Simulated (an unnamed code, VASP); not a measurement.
**Cross-check of CaBr2 between VASP and the unnamed code**

One calculation is typed for both programs; each brings its own data sets and cutoff. How far apart do they land?

Method: plane waves, with VASP 6.6.1 beside it; single point at LDA, in the unnamed code.

The database entry behind the starting cell differs from later determinations by our own check (inner coordinates taken from another compound), so it need not match the best structure at ambient conditions.

## 1. The starting structure

It takes space group Pnnm (No. 58, orthorhombic). The conventional cell has a = 6.584 Å, b = 6.871 Å, c = 4.342 Å, α = 90.00°, β = 90.00°, γ = 90.00°. Nearest to Br lie 3 Ca at 2.87 to 2.89 Å. Ca has 6 Br at 2.87 to 2.89 Å nearest. Farther neighbours and most contacts between anions are not listed.

## 2. The unnamed code: single point, LDA

The unnamed code runs on its default PAW (the set named soft_2) files.

With cell and atoms fixed, the geometry can't cause a difference; cores, projectors, grids and the points listed under the comparison can.

Input file input.yaml:

```yaml
crystal:
  lattice:
    - [6.584, 0.0, 0.0]
    - [0.0, 6.871, 0.0]
    - [0.0, 0.0, 4.342]
  atoms:
    - { symbol: Br, position: [0.225, 0.825, 0.5] }
    - { symbol: Br, position: [0.775, 0.175, 0.5] }
    - { symbol: Br, position: [0.725, 0.675, 0.0] }
    - { symbol: Br, position: [0.275, 0.325, 0.0] }
    - { symbol: Ca, position: [0.5, 0.5, 0.5] }
    - { symbol: Ca, position: [0.0, 0.0, 0.0] }
hamiltonian:
  xc: lda
  pseudopotentials: { kind: paw }
kpoints:
  mp_grid: { grid: [3, 3, 5] }
scf:
  occupations: { method: gaussian, width: 0.01 }
  n_extra_bands: 5
output:
  forces: true
  stress: true
  eigenvalues: true
```

The run is started by

```sh
$ dft run input.yaml --threads 4 --pin off --max-ram 9216MiB --backend cpu --events-out ev --progress --plain --runs-dir out
```

Numbers of over 12 decimals in the logs are rounded to 6 here.

The log of the run:

```text
scf.n_extra_bands = 5 over 24 filled bands (N_el = 48.0): the run solves 29 bands
Engine: dft, x86_64-unknown-linux-gnu
Pseudopotentials: kind: paw
Pseudopotential: Br, paw, valence charge 7, recommended cutoff 420 eV (normal), Br.paw
Pseudopotential: Ca, paw, valence charge 10, recommended cutoff 420 eV (normal), Ca.paw
Functional definition: SPW92
  exchange = slater_x
  correlation = pw_c
Crystal: 6 atoms, lattice volume = 196.426 Å³
Basis set: ecut = 420 eV, 3839 PW (Γ)
Bands: 29, of which v1, the nominal top of the filled ones, is band 24 counted from 1 (23 counted from 0)
Symmetry: 8 space group operations
Space group: Pnnm (ITA 58), of the structure as read, at distance tolerance 5.8e-5 Å
k-points: 12 of 45
Non-local potential: Br, projectors of the file, l = 0: 2, l = 1: 2, l = 2: 2
Non-local potential: Ca, projectors of the file, l = 0: 3, l = 1: 2, l = 2: 2
PAW form: soft (Blöchl's): semilocal exchange-correlation on the pseudo side does not see the compensation charge
PAW frozen core: Br, regenerated for the run's functional, and the local potential with it (the file was generated under x = pbe(κ = 0.804, μ = 0.219515), c = pbe(β = 0.066725))
PAW frozen core: Ca, regenerated for the run's functional, and the local potential with it (the file was generated under x = pbe(κ = 0.804, μ = 0.219515), c = pbe(β = 0.066725))
PAW one-centre angular grid: Br, 110 points (default); XC on 64 Gauss nodes
PAW one-centre angular grid: Ca, 110 points (default); XC on 64 Gauss nodes
Initial density: superposition of atomic densities (neutral atoms: chi_scale 0, normalization atom), corrected by the library's trained network
Initial wavefunctions: pseudopotential atomic-orbital guess
Functional: x = slater, c = lda
SCF iter   1: F=—  HF=-14332.821261 eV  |F-HF|=—  |Δ(HF+E_count)|=         —  Δρ=4.21e-3  dr2=2.30e-2  ethr=1.77e-3  ⟨swp⟩=12.0  Hψ=2212  notcnv=0
preconditioner: auto → Resta (q_TF=auto, 2.157 Å⁻¹)  ε∞=3.5  [insulator: Δε(μ)=4.267 eV  Ē_g=9.428 eV  σ=0.010 eV  W_gap=1.00  n_scr=38 (ndim 8)  ℏωp=15.0 eV  f_vac=0.045  D(μ)=0.00/eV (n_scr^D=0)  ε∞_Penn≈3.5]
SCF iter   2: F=—  HF=-14332.818645 eV  |F-HF|=—  |Δ(HF+E_count)|=   2.62e-3  Δρ=2.38e-3  dr2=8.22e-3  ethr=4.79e-5  ⟨swp⟩=3.0  Hψ=625  notcnv=0  defer=12
SCF iter   3: F=—  HF=-14332.817311 eV  |F-HF|=—  |Δ(HF+E_count)|=   1.33e-3  Δρ=2.61e-4  dr2=1.52e-4  ethr=1.71e-5  ⟨swp⟩=2.2  Hψ=529  notcnv=0  defer=12
SCF iter   4: F=—  HF=-14332.817306 eV  |F-HF|=—  |Δ(HF+E_count)|=   5.14e-6  Δρ=9.96e-5  dr2=1.97e-5  ethr=3.17e-7  ⟨swp⟩=2.9  Hψ=661  notcnv=0  defer=12
SCF iter   5: F=—  HF=-14332.817325 eV  |F-HF|=—  |Δ(HF+E_count)|=   1.88e-5  Δρ=1.80e-5  dr2=1.01e-6  ethr=4.11e-8  ⟨swp⟩=2.1  Hψ=475  notcnv=0  defer=12
SCF iter   6: F=-14332.817326 eV  HF=-14332.817326 eV  |F-HF|=2.85e-8  |Δ(HF+E_count)|=   7.54e-7  Δρ=3.70e-6  dr2=4.98e-8  ethr=2.08e-10  ⟨swp⟩=10.6  Hψ=1688  notcnv=0
SCF 1 converged in 6 iterations: F = -14332.817326 eV  dr2 = 4.98e-8
  greatest PAW one-centre occupation: 0.996 electrons in one spin orbital (limit 2), on the Ca atom at site 5 (counted from 0), in its partial waves of l = 0
SCF converged after 6 iterations
Free energy (F): -14332.817326 eV
Harris-Foulkes:  -14332.817326 eV  (|F-HF|=2.85e-8)
Internal energy: -14332.817326 eV  (E = F + TS)
E sigma→0 (E₀):  -14332.817326 eV
Fermi energy:    4.077090 eV
--- Per-component energies (eV) ---
  E_band       = -438.138776
  E_kinetic    = 1090.959351
  E_local      = -2775.865793  (includes V_loc(G=0)·N_el)
  E_nonlocal   = 420.778476
  E_hartree    = 883.881590
  E_xc         = -1317.185440
  E_vxc        = -761.676641  (∫ρ·V_xc dr)
  E_paw        = -10274.924722  (= ΣΔE_a)
  E_vpaw       = -180.102033  (= ΣTr[D̂ρ^β])
  E_aug_tail   = -0.000010  (compensation charges beyond the density's cutoff)
  E_ewald      = -2361.853155
  E_core_change = 1.392377  (= ΣΔE_core)
  E_smearing   = -0.000000  (= −TS)
  E_closure    = -0.000000  (closes the sum)
  Σ components = -14332.817326   (vs F -14332.817326, Δ=0.00e0)
--- Forces (eV/Å), atoms counted from 1 ---
  atom   1  Br    -0.08903406     0.07443771     0.00000000
  atom   2  Br     0.08903406    -0.07443771     0.00000000
  atom   3  Br    -0.08903406    -0.07443771     0.00000000
  atom   4  Br     0.08903406     0.07443771     0.00000000
  atom   5  Ca    -0.00000000     0.00000000     0.00000000
  atom   6  Ca    -0.00000000     0.00000000     0.00000000
  max |Σ_I F_I| component: 1.39e-17 eV/Å
--- Stress (GPa, compression-positive) ---
       -1.845234       0.000000       0.000000
        0.000000      -1.806772       0.000000
        0.000000       0.000000      -2.252771
  P = ⅓ Tr σ = -1.9683 GPa (-19.683 kbar)
--- Band table (eV; the first three rows and the last of 12) ---
  k-point 0: bands = [... 20 lower, 1.5292, 1.7759, 1.8166, 1.9263, 6.2279, 6.2570, 6.7510, 7.1669, ... 1 higher]
  k-point 1: bands = [... 20 lower, 0.9158, 1.5953, 1.6427, 1.7732, 6.7148, 6.9372, 7.0806, 7.1115, ... 1 higher]
  k-point 2: bands = [... 20 lower, 0.7884, 1.3033, 1.3397, 1.3418, 7.1157, 7.3079, 7.3343, 7.3824, ... 1 higher]
  k-point 11: bands = [... 20 lower, 1.2014, 1.4085, 1.4717, 1.6005, 6.7788, 7.0063, 7.2007, 7.5505, ... 1 higher]
```

The job ended after 2.1 s (4 threads of AMD EPYC 7B13 (Zen 3), shared host; peak memory 0.52 GiB).

The run ends at a pressure of -1.97 GPa, with forces up to 0.12 eV/Å.

## 3. VASP: single point, LDA

The same cell, functional (in two slightly different forms), mesh and smearing now go to VASP, with its own data sets and cutoff.

Lines of VASP's logs that name or quote its potential files are left out.

Input file INCAR:

```
SYSTEM = CaBr2
PREC = Accurate
ENCUT = 400
EDIFF = 1E-07
NELM = 100
ISMEAR = 0
SIGMA = 0.01
LREAL = .FALSE.
ALGO = Normal
GGA = CA
NBANDS = 30
LORBIT = 11
LWAVE = .FALSE.
LCHARG = .FALSE.
KPAR = 4
```

Input file POSCAR:

```
CaBr2
1.0
    6.5840000000      0.0000000000      0.0000000000
    0.0000000000      6.8710000000      0.0000000000
    0.0000000000      0.0000000000      4.3420000000
Br Ca
4 2
Direct
    0.2250000000      0.8250000000      0.5000000000
    0.7750000000      0.1750000000      0.5000000000
    0.7250000000      0.6750000000      0.0000000000
    0.2750000000      0.3250000000      0.0000000000
    0.5000000000      0.5000000000      0.5000000000
    0.0000000000      0.0000000000      0.0000000000
```

Input file KPOINTS:

```
Automatic mesh
0
Gamma
3 3 5
0 0 0
```

The projector-augmented-wave data sets are Br and Ca_sv (PBE family, release 64).

The run is started by

```sh
$ mpirun -np 4 vasp_std
```

The log of the run:

```text
[banner, memory and clock lines left out]
running    4 mpi-ranks, on    1 nodes
 distrk:  each k-point on    1 cores,    4 groups
 distr:  one band on    1 cores,    1 groups

 POSCAR found type information on POSCAR BrCa
 POSCAR found :  2 types and       6 ions
|                                                                             |
|               ----> ADVICE to this user running VASP <----                  |
|                                                                             |
|     You enforced a specific xc type in the INCAR file but a different       |
|     [... a line on the potential file left out ...]
|     I HOPE YOU KNOW WHAT YOU ARE DOING!                                     |
|                                                                             |

 LDA part: xc-table for (Slater(with rela. corr.)+CA(PZ))
 , standard interpolation
 POSCAR, INCAR and KPOINTS ok, starting setup
 FFT: planning ... GRIDC
 FFT: planning ... GRID_SOFT
 FFT: planning ... GRID
 WAVECAR not read
 entering main loop
       N       E                     dE             d eps       ncg     rms          rms(c)
DAV:   1     0.365602208924E+03    0.36560E+03   -0.18900E+04   720   0.116E+03
DAV:   2     0.321352362063E+01   -0.36239E+03   -0.35284E+03   982   0.308E+02
DAV:   3    -0.244477767847E+02   -0.27661E+02   -0.27551E+02  1038   0.789E+01
DAV:   4    -0.255886351869E+02   -0.11409E+01   -0.11388E+01  1192   0.151E+01
DAV:   5    -0.256336822224E+02   -0.45047E-01   -0.45039E-01  1060   0.200E+00    0.593E+00
DAV:   6    -0.253925327667E+02    0.24115E+00   -0.51476E-01   888   0.287E+00    0.346E+00
DAV:   7    -0.253543005965E+02    0.38232E-01   -0.29227E-01   992   0.247E+00    0.760E-01
DAV:   8    -0.253532929564E+02    0.10076E-02   -0.30650E-02   976   0.788E-01    0.133E-01
DAV:   9    -0.253536517478E+02   -0.35879E-03   -0.18483E-03  1144   0.181E-01    0.701E-02
DAV:  10    -0.253537428395E+02   -0.91092E-04   -0.18442E-04   968   0.620E-02    0.134E-02
DAV:  11    -0.253537441510E+02   -0.13116E-05   -0.15207E-05   984   0.219E-02    0.866E-03
DAV:  12    -0.253537448330E+02   -0.68195E-06   -0.20658E-06   992   0.571E-03    0.249E-03
DAV:  13    -0.253537450258E+02   -0.19286E-06   -0.36553E-07   768   0.331E-03    0.112E-03
DAV:  14    -0.253537450587E+02   -0.32909E-07   -0.34776E-08   576   0.992E-04
   1 F= -.25353745E+02 E0= -.25353745E+02  d E =-.226790E-14
```

OUTCAR, selected parts (step 3):

```text
ion  position               nearest neighbor table
   1  0.225  0.825  0.500-   5 2.87   6 2.89   6 2.89
   2  0.775  0.175  0.500-   5 2.87   6 2.89   6 2.89
   3  0.725  0.675  0.000-   6 2.87   5 2.89   5 2.89
   4  0.275  0.325  0.000-   6 2.87   5 2.89   5 2.89
   5  0.500  0.500  0.500-   1 2.87   2 2.87   3 2.89   4 2.89   3 2.89   4 2.89
   6  0.000  0.000  0.000-   3 2.87   4 2.87   1 2.89   2 2.89   1 2.89   2 2.89

  LATTYP: Found a simple orthorhombic cell.
 ALAT       =     4.3420000000
 B/A-ratio  =     1.5163519116
 C/A-ratio  =     1.5824504836

 Subroutine GETGRP returns: Found  8 space group operations
 (whereof  4 operations were pure point group operations)

The static configuration has the point symmetry C_2h.
 The point group associated with its full space group is D_2h.

 Found     12 irreducible k-points:

   k-points           NKPTS =     12   k-points in BZ     NKDIM =     12   number of bands    NBANDS=     30

   dimension x,y,z NGX =    48 NGY =   48 NGZ =   28
   dimension x,y,z NGXF=    96 NGYF=   96 NGZF=   56

   ENCUT  =  400.0 eV  29.40 Ry    5.42 a.u.  10.74 11.20  7.08*2*pi/ulx,y,z

   NELECT =      48.0000    total number of electrons

 k-points in reciprocal lattice and weights: Automatic mesh
   0.00000000  0.00000000  0.00000000       0.022
   0.33333333  0.00000000  0.00000000       0.044
   0.00000000  0.33333333  0.00000000       0.044
   0.33333333  0.33333333  0.00000000       0.089
   0.00000000  0.00000000  0.20000000       0.044
   0.33333333  0.00000000  0.20000000       0.089
   0.00000000  0.33333333  0.20000000       0.089
   0.33333333  0.33333333  0.20000000       0.178
   0.00000000  0.00000000  0.40000000       0.044
   0.33333333  0.00000000  0.40000000       0.089
   0.00000000  0.33333333  0.40000000       0.089
   0.33333333  0.33333333  0.40000000       0.178

 average (electrostatic) potential at core
       1 -64.2151       2 -64.2151       3 -64.2151       4 -64.2151       5 -48.1459
       6 -48.1459

 E-fermi :  -0.5867

 k-point     1 :       0.0000    0.0000    0.0000
  band No.  band energies     occupation
    ...
     20      -1.8237      2.00000
     21      -1.0316      2.00000
     22      -0.7852      2.00000
     23      -0.7442      2.00000
     24      -0.6364      2.00000
     25       3.6508      0.00000
     26       3.7080      0.00000
     27       4.1757      0.00000
     28       4.5899      0.00000
     29       4.6391      0.00000
    ...

 k-point     2 :       0.3333    0.0000    0.0000
  band No.  band energies     occupation
    ...
     20      -1.5729      2.00000
     21      -1.4833      2.00000
     22      -1.2122      2.00000
     23      -0.8749      2.00000
     24      -0.7183      2.00000
     25       3.9376      0.00000
     26       4.1302      0.00000
     27       4.6417      0.00000
     28       4.7682      0.00000
     29       4.8930      0.00000
    ...

 k-point     3 :       0.0000    0.3333    0.0000
  band No.  band energies     occupation
    ...
     20      -1.5979      2.00000
     21      -1.4504      2.00000
     22      -1.2296      2.00000
     23      -0.8800      2.00000
     24      -0.8473      2.00000
     25       3.9207      0.00000
     26       4.1017      0.00000
     27       4.6022      0.00000
     28       4.8545      0.00000
     29       4.8690      0.00000
    ...

  Total       -2.1648261     -2.1104586     -2.6310737      0.0000000      0.0000000      0.0000000
  in kB      -17.6576949    -17.2142388    -21.4607058      0.0000000      0.0000000      0.0000000
  external PRESSURE =     -18.7775465 kB  Pullay stress =       0.0000000 kB

  energy-cutoff  :      400.00
  volume of cell :      196.43
      direct lattice vectors                 reciprocal lattice vectors
     6.584000000  0.000000000  0.000000000     0.151883354  0.000000000  0.000000000
     0.000000000  6.871000000  0.000000000     0.000000000  0.145539223  0.000000000
     0.000000000  0.000000000  4.342000000     0.000000000  0.000000000  0.230308614

 POSITION                                       TOTAL-FORCE (eV/Angst)
 -----------------------------------------------------------------------------------
      1.48140      5.66858      2.17100        -0.081892      0.073632      0.000000
      5.10260      1.20242      2.17100         0.081892     -0.073632      0.000000
      4.77340      4.63792      0.00000        -0.081892     -0.073632      0.000000
      1.81060      2.23308      0.00000         0.081892      0.073632      0.000000
      3.29200      3.43550      2.17100         0.000000      0.000000      0.000000
      0.00000      0.00000      0.00000         0.000000      0.000000      0.000000
 -----------------------------------------------------------------------------------
    total drift:                               -0.000000     -0.000000     -0.000000

  FREE ENERGIE OF THE ION-ELECTRON SYSTEM (eV)
  ---------------------------------------------------
  free  energy   TOTEN  =       -25.3537450587 eV

  energy  without entropy=      -25.3537450587  energy(sigma->0) =      -25.35374506

 total charge
# of ion       s       p       d       tot
------------------------------------------
    1        1.593   3.271   0.004   4.868
    2        1.593   3.271   0.004   4.868
    3        1.593   3.271   0.004   4.868
    4        1.593   3.271   0.004   4.868
    5        2.029   5.842   0.224   8.095
    6        2.029   5.842   0.224   8.095
--------------------------------------------------
tot         10.431  24.767   0.464  35.662

[... 3 further parts left out ...]
```

The run ends at a pressure of -1.88 GPa, with forces up to 0.11 eV/Å.

## 4. Differences

Known differences besides the potentials themselves: the two LDA forms differ slightly; the cutoff is 420 eV in the unnamed code and 400 eV in VASP; the unnamed code makes its cores anew for this functional, VASP keeps those of its PBE data sets; VASP's log shows a relativistic correction to its local exchange, the unnamed code's none. Total energies have different zeros and are not compared.

The two programs side by side:

```tsv
quantity	unnamed code	VASP	difference
pressure (GPa)	-1.97	-1.88	-0.09
gap on the k mesh (eV)	4.302	4.287	+0.014
```

Forces (eV/Å; atoms numbered as in POSCAR):

```tsv
atom	unnamed code x, y, z	VASP x, y, z
Br1	-0.089, 0.074, 0.000	-0.082, 0.074, 0.000
Br2	0.089, -0.074, 0.000	0.082, -0.074, 0.000
Br3	-0.089, -0.074, 0.000	-0.082, -0.074, 0.000
Br4	0.089, 0.074, 0.000	0.082, 0.074, 0.000
Ca5	0.000, 0.000, 0.000	0.000, 0.000, 0.000
Ca6	0.000, 0.000, 0.000	0.000, 0.000, 0.000
```

The forces differ by 3.4 meV/Å r.m.s., which is 6.5 % of the r.m.s. force of 0.05 eV/Å (both taken over all components). A gap on the mesh is an upper bound, since the band edges may lie between its points. The unnamed code's pressure holds a Pulay correction of 0.02 GPa; VASP's holds none.

## 5. Summary of results

```json
{
 "r.m.s. force difference (single point, LDA)": "3.4 meV/Å"
}
```

**Reading.** The r.m.s. force difference is 3.4 meV/Å (single point, LDA), within the 12 meV/Å picked in this series as the mark of a large difference. How closely two codes agree says nothing of how well the functional describes the real material.

[Lines on the potential files, build, host, timing and source positions are cut from VASP's logs without a mark.]

[Logs are printed without paths, hosts, clocks, repeated set-up lines and the standing remarks that a program may print on its own settings, such as how far it seeks lower states.]

[Hosts, paths, dates, database ids (printed as entryN), source tags and the programs' standing remarks are cut or masked in the printed files.]
